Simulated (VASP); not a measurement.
# NbAu2 (P6/mmm) in VASP: a series of runs, part 2 of 3

VASP 6.6.1.

**3. Single point, r2SCAN (18.93 Å³/atom)**

This run uses another cell than the first one, of 18.93 Å³/atom.

POSCAR

```
NbAu2
1.0
    4.8140626577      0.0000000000      0.0000000000
   -2.4070313288      4.1691005570      0.0000000000
    0.0000000000      0.0000000000      2.8292572110
Nb Au
1 2
Direct
    0.0000000000      0.0000000000      0.0000000000
    0.3333333333      0.6666666667      0.5000000000
    0.6666666667      0.3333333333      0.5000000000
```

INCAR.step1

```
PREC = Accurate
ENCUT = 520
ISMEAR = 0
SIGMA = 0.1
LREAL = False
LASPH = True
NELM = 100
NBANDS = 24
GGA = PE
ALGO = Normal
EDIFF = 1E-4
LWAVE = True
LCHARG = False
```

INCAR.step2

```
PREC = Accurate
ENCUT = 520
EDIFF = 1E-6
ISMEAR = 0
SIGMA = 0.1
LREAL = False
LASPH = True
NELM = 100
ALGO = Normal
ISIF = 2
LWAVE = False
LCHARG = False
METAGGA = R2SCAN
LMIXTAU = True
NBANDS = 24
ISTART = 1
```

KPOINTS

```
regular mesh
0
Gamma
  12 12 16
```

Potentials or basis: VASP PAW PBE potentials, release 64 (Nb_sv, Au).

Started as:

```bash
> cat potpaw_PBE.64/Nb_sv/POTCAR potpaw_PBE.64/Au/POTCAR > POTCAR
> cp INCAR.step1 INCAR
> mpirun -np 1 vasp_std > vasp.out
> cp INCAR.step2 INCAR
> mpirun -np 1 vasp_std > vasp.out
```

OUTCAR:

```text
PREC = Accurate
   ENCUT = 520
   EDIFF = 1E-6
   ISMEAR = 0
   LREAL = False
   LASPH = True
   NELM = 100
   ISIF = 2
   METAGGA = R2SCAN
   ISTART = 1

 ion  position               nearest neighbor table
   1  0.000  0.000  0.000-   2 3.12   3 3.12   2 3.12   3 3.12   2 3.12   2 3.12   3 3.12   3 3.12
                             3 3.12   3 3.12   2 3.12   2 3.12
   2  0.333  0.667  0.500-   3 2.78   3 2.78   3 2.78   1 3.12   1 3.12   1 3.12   1 3.12   1 3.12
                             1 3.12
   3  0.667  0.333  0.500-   2 2.78   2 2.78   2 2.78   1 3.12   1 3.12   1 3.12   1 3.12   1 3.12
                             1 3.12

  LATTYP: Found a hexagonal cell.
 ALAT       =     4.8140626577
 C/A-ratio  =     0.5877067691

  Lattice vectors:

 A1 = (   4.8140626577,   0.0000000000,   0.0000000000)
 A2 = (  -2.4070313288,   4.1691005570,   0.0000000000)
 A3 = (   0.0000000000,   0.0000000000,   2.8292572110)

Analysis of symmetry for initial positions (statically):
=====================================================================
 Subroutine PRICEL returns:
 Original cell was already a primitive cell.

 Routine SETGRP: Setting up the symmetry group for a
 hexagonal supercell.

 Subroutine GETGRP returns: Found 24 space group operations
 (whereof 24 operations were pure point group operations)
 out of a pool of 24 trial point group operations.

The static configuration has the point symmetry D_6h.

Analysis of symmetry for dynamics (positions and initial velocities):
=====================================================================
 Subroutine PRICEL returns:
 Original cell was already a primitive cell.

 Routine SETGRP: Setting up the symmetry group for a
 hexagonal supercell.

 Subroutine GETGRP returns: Found 24 space group operations
 (whereof 24 operations were pure point group operations)
 out of a pool of 24 trial point group operations.

The dynamic configuration has the point symmetry D_6h.

 Subroutine INISYM returns: Found 24 space group operations
 (whereof 24 operations are pure point group operations),
 and found     1 'primitive' translations

----------------------------------------------------------------------------------------

                                     Primitive cell

  volume of cell :      56.7841

  direct lattice vectors                    reciprocal lattice vectors
     4.814062658  0.000000000  0.000000000     0.207724758  0.119929945  0.000000000
    -2.407031329  4.169100557  0.000000000     0.000000000  0.239859890  0.000000000
     0.000000000  0.000000000  2.829257211     0.000000000  0.000000000  0.353449660

  length of vectors
     4.814062658  4.814062658  2.829257211     0.239859890  0.239859890  0.353449660

  position of ions in fractional coordinates (direct lattice)
     0.000000000  0.000000000  0.000000000
     0.333333333  0.666666667  0.500000000
     0.666666667  0.333333333  0.500000000

  ion indices of the primitive-cell ions
   primitive index   ion index
                 1           1
                 2           2
                 3           3

----------------------------------------------------------------------------------------

 KPOINTS: regular mesh

Automatic generation of k-mesh.
 Grid dimensions read from file:
 generate k-points for:   12   12   16

 Generating k-lattice:

  Cartesian coordinates                     Fractional coordinates (reciprocal lattice)
     0.017310396  0.009994162  0.000000000     0.083333333 -0.000000000  0.000000000
     0.000000000  0.019988324  0.000000000     0.000000000  0.083333333  0.000000000
     0.000000000  0.000000000  0.022090604     0.000000000  0.000000000  0.062500000

  Length of vectors
     0.019988324  0.019988324  0.022090604

  Shift w.r.t. Gamma in fractional coordinates (k-lattice)
     0.000000000  0.000000000  0.000000000

 Subroutine IBZKPT returns following result:
 ===========================================

 Found    171 irreducible k-points:

 Following reciprocal coordinates:
            Coordinates               Weight
  0.000000  0.000000  0.000000      1.000000
  0.083333  0.000000  0.000000      6.000000
  0.166667  0.000000  0.000000      6.000000
  0.250000  0.000000  0.000000      6.000000
  0.333333  0.000000  0.000000      6.000000
  0.416667  0.000000  0.000000      6.000000
[... 16 lines left out ...]
  0.250000  0.000000  0.062500     12.000000
  0.333333  0.000000  0.062500     12.000000
 [... further k-points ...]
   k-points           NKPTS =    171   k-points in BZ     NKDIM =    171   number of bands    NBANDS=     24
   number of dos      NEDOS =    301   number of ions     NIONS =      3
   total plane-waves  NPLWV =  31104
   dimension x,y,z NGX =    36 NGY =   36 NGZ =   24
   dimension x,y,z NGXF=    72 NGYF=   72 NGZF=   48
   ions per type =               1   2
   NGX,Y,Z   is equivalent  to a cutoff of  12.43, 12.43, 14.10 a.u.
   NGXF,Y,Z  is equivalent  to a cutoff of  24.86, 24.86, 28.20 a.u.
 SYSTEM =  unknown system
   PREC   = accura    normal or accurate (medium, high low for compatibility)
   ISTART =      1    job   : 0-new  1-cont  2-samecut
   ICHARG =      0    charge: 1-file 2-atom 10-const
   ISPIN  =      1    spin polarized calculation?
   LNONCOLLINEAR =      F non collinear calculations
   LSORBIT =      F    spin-orbit coupling
   LASPH  =      T    aspherical Exc in radial PAW
   ENCUT  =  520.0 eV  38.22 Ry    6.18 a.u.   8.95  8.95  5.26*2*pi/ulx,y,z
   NELM   =    100;   NELMIN=  2; NELMDL=  0     # of ELM steps
   EDIFF  = 0.1E-05   stopping-criterion for ELM
   LREAL  =      F    real-space projection
[... 7 lines left out ...]
   TEBEG  =    0.0;   TEEND  =   0.0 temperature during run
   PSTRESS=    0.0 pullay stress
   NELECT =      35.0000    total number of electrons
   NUPDOWN=      -1.0000    fix difference up-down
   EMIN   =  10.00;   EMAX   =-10.00  energy-range for DOS
   EFERMI =   0.00;   METHOD = LEGACY
   ISMEAR =     0;   SIGMA  =   0.10  broadening in eV -4-tet -1-fermi 0-gaus
   EFERMI_NEDOS =   21; number of points for ismear=-14 and -15
   IALGO  =     38    algorithm
   IMIX   =      4    mixing-type and parameters
     AMIX     =   0.40;   BMIX     =  1.00
     AMIX_MAG =   1.60;   BMIX_MAG =  1.00
  volume/ion in A,a.u.               =      18.93       127.73
  Fermi-wavevector in a.u.,A,eV,Ry     =   1.393227  2.632818 26.410031  1.941083
  Thomas-Fermi vector in A             =   2.516894
   LORBIT       =      0    0 simple, 1 ext, 2 COOP (PROOUT), +10 PAW based schemes
   METAGGA = R2SCAN    functional components
   LHFCALC =     F    Hartree Fock is set to
   AEXX    =    0.0000 exact exchange contribution
   IVDW    =     0    specifies the selected vdW correction
   LEPSILON=     F    determine dielectric tensor
   LRPA    =     F    only Hartree local field effects (RPA)
 non-spin polarized calculation
 Gauss-broadening in eV      SIGMA  =   0.10
  energy-cutoff  :      520.00
  volume of cell :       56.78
 maximum number of plane-waves:      1548
 NGX is ok and might be reduce to    36
   NGX = 17   NGY = 17   NGZ = 11

 number of electron      34.9999999 magnetization

 Free energy of the ion-electron system (eV)
  ---------------------------------------------------
  ext. energy  EPLUGINS =         0.00000000
  ---------------------------------------------------
  free energy    TOTEN  =      -126.27504248 eV

  energy without entropy =     -126.26801872  energy(sigma->0) =     -126.27153060

 E-fermi :   9.3944     XC(G=0): -13.1470

 val. band max:        9.3831199059   @ k =   0.0833   0.0000   0.3750
 cond. band min:       9.3974839704   @ k =   0.1667   0.1667   0.2500
 fundamental gap:      0.0143640645
 Fermi energy:         9.3944201901

 k-point     1 :       0.0000    0.0000    0.0000
  band No.  band energies     occupation
      1     -48.2894      2.00000
      2     -23.6822      2.00000
      3     -23.6822      2.00000
      4     -22.8144      2.00000
      5       0.1871      2.00000
      6       2.6064      2.00000
[... 16 lines left out ...]
     23      14.9656      0.00000
     24      16.2088      0.00000

 k-point     2 :       0.0833    0.0000    0.0000
  band No.  band energies     occupation
      1     -48.2894      2.00000
      2     -23.6827      2.00000
      3     -23.6822      2.00000
      4     -22.8144      2.00000
      5       0.2658      2.00000
      6       2.6281      2.00000
[... 586 lines left out ...]
 k-point    24 :       0.3333    0.0000    0.0625
  band No.  band energies     occupation
      1     -48.2846      2.00000
      2     -23.6825      2.00000
      3     -23.6779      2.00000
      4     -22.8560      2.00000
      5       1.3890      2.00000
      6       2.7216      2.00000
[... 16 lines left out ...]
     23      14.0343      0.00000
     24      18.1693      0.00000

 [... further k-points ...]
[... 5 lines left out ...]
  --------------------------------------------------------------------------------------
  -------------------------------------------------------------------------------------
  Total       -5.1255564     -5.1255564     -5.1320043     -0.0000000      0.0000000      0.0000000
  in kB     -144.6189023   -144.6189023   -144.8008316     -0.0000000      0.0000000      0.0000000
  external PRESSURE =    -144.6795454 kB  Pullay stress =       0.0000000 kB

 VOLUME and BASIS-vectors are now :
 -----------------------------------------------------------------------------
  energy-cutoff  :      520.00
  volume of cell :       56.78
      direct lattice vectors                 reciprocal lattice vectors
     4.814062658  0.000000000  0.000000000     0.207724758  0.119929945  0.000000000
    -2.407031329  4.169100557  0.000000000     0.000000000  0.239859890  0.000000000
     0.000000000  0.000000000  2.829257211     0.000000000  0.000000000  0.353449660

 POSITION                                       TOTAL-FORCE (eV/Angst)
 -----------------------------------------------------------------------------------
      0.00000      0.00000      0.00000         0.000000      0.000000     -0.000000
     -0.00000      2.77940      1.41463        -0.000000      0.000000      0.000000
      2.40703      1.38970      1.41463         0.000000     -0.000000     -0.000000
 -----------------------------------------------------------------------------------
    total drift:                                0.000000      0.000000     -0.000000

  FREE ENERGIE OF THE ION-ELECTRON SYSTEM (eV)
  ---------------------------------------------------
  free  energy   TOTEN  =      -126.2750424779 eV

  energy  without entropy=     -126.2680187172  energy(sigma->0) =     -126.27153060
```

It took 5.2 min on 1 thread of Intel Xeon 6975P-C (Granite Rapids), shared host; peak memory 0.34 GiB.

Results:

```
Free energy            : -126.2750 eV
Pressure               : -14.5 GPa
Band gap on the k mesh : zero (an odd number of electrons rules out a gap without spin polarisation)
```

Caveat: the cell stands under tension; the PAW data sets were made with another functional, which shifts forces and pressure a little; spin-orbit coupling is left out, which moves the levels of the heavy elements.

**4. Relaxation of shape and atoms at fixed volume, r2SCAN (16.17 Å³/atom)**

This run uses another cell than the first one, of 16.17 Å³/atom.

POSCAR

```
NbAu2
1.0
    4.5659682635      0.0000000000      0.0000000000
   -2.2829841317      3.9542445091      0.0000000000
    0.0000000000      0.0000000000      2.6876041310
Nb Au
1 2
Direct
    0.0000000000      0.0000000000      0.0000000000
    0.3333333333      0.6666666667      0.5000000000
    0.6666666667      0.3333333333      0.5000000000
```

INCAR.step1

```
PREC     = Accurate       # precision mode
ENCUT    = 600            # plane-wave cutoff, eV
ISMEAR   = 0              # smearing method
SIGMA    = 0.1            # smearing width, eV
LREAL    = False          # projectors in reciprocal space
LASPH    = True           # aspherical terms in the spheres
NELM     = 80             # most SCF steps
GGA      = PE             # functional
ALGO     = Normal         # electronic algorithm
EDIFF    = 1E-4           # SCF threshold, eV
LWAVE    = True           # write WAVECAR
LCHARG   = False          # write CHGCAR
```

INCAR.step2

```
PREC     = Accurate       # precision mode
ENCUT    = 600            # plane-wave cutoff, eV
EDIFF    = 1E-6           # SCF threshold, eV
ISMEAR   = 0              # smearing method
SIGMA    = 0.1            # smearing width, eV
LREAL    = False          # projectors in reciprocal space
LASPH    = True           # aspherical terms in the spheres
NELM     = 80             # most SCF steps
ALGO     = Normal         # electronic algorithm
ISIF     = 4              # what is computed and relaxed
LWAVE    = False          # write WAVECAR
LCHARG   = False          # write CHGCAR
METAGGA  = R2SCAN         # meta-GGA
LMIXTAU  = True         
IBRION   = 2              # ionic algorithm
NSW      = 50             # ionic steps
EDIFFG   = -0.01          # ionic threshold
ISTART   = 1
```

KPOINTS

```
Automatic mesh
0
Gamma
  12 12 16
```

Started as:

```bash
> cat potpaw_PBE.64/Nb_sv/POTCAR potpaw_PBE.64/Au/POTCAR > POTCAR
> cp INCAR.step1 INCAR
> mpirun -np 1 vasp_std > vasp.out
> cp INCAR.step2 INCAR
> mpirun -np 1 vasp_std > vasp.out
```

It took 31 min on 1 thread of Oxide Virtual Turin-like, shared host; peak memory 0.32 GiB.

The run converged. Its results:

- Free energy: -126.3939 eV
- Energy gained by relaxing: 0.0 meV/atom
- Ionic steps: 3
- Pressure after relaxing: 14.4 GPa
- Band gap on the k mesh: zero (an odd number of electrons rules out a gap without spin polarisation)

Final structure:
```
Nb Au
1.0
     4.56473    0.00000    0.00000
    -2.28237    3.95317    0.00000
     0.00000    0.00000    2.68906
Nb Au
1 2
Direct
  0.00000 0.00000 0.00000
  0.33333 0.66667 0.50000
  0.66667 0.33333 0.50000
```

Levels at points of the mesh, in eV from the Fermi level:
| k point | band 15 | band 16 | band 17 | band 18 | band 19 | band 20 | band 21 |
| --- | --- | --- | --- | --- | --- | --- | --- |
| (0.00, 0.00, 0.00) | -3.74 | -2.81 | -2.45 | -2.45 | 3.02 | 3.05 | 3.05 |
| (0.50, 0.00, 0.00) | -3.44 | -3.15 | -2.66 | -0.87 | 0.64 | 0.77 | 2.68 |
| (0.00, 0.00, 0.50) | -2.04 | 0.11 | 0.11 | 0.49 | 1.84 | 1.84 | 5.86 |
| (0.50, 0.00, 0.50) | -2.76 | -1.14 | -1.07 | 0.41 | 0.98 | 1.37 | 2.91 |

Caveat: the PAW data sets were made with another functional, which shifts forces and pressure a little; spin-orbit coupling is left out, which moves the levels of the heavy elements.

(Part 2 of 3 ends here.)
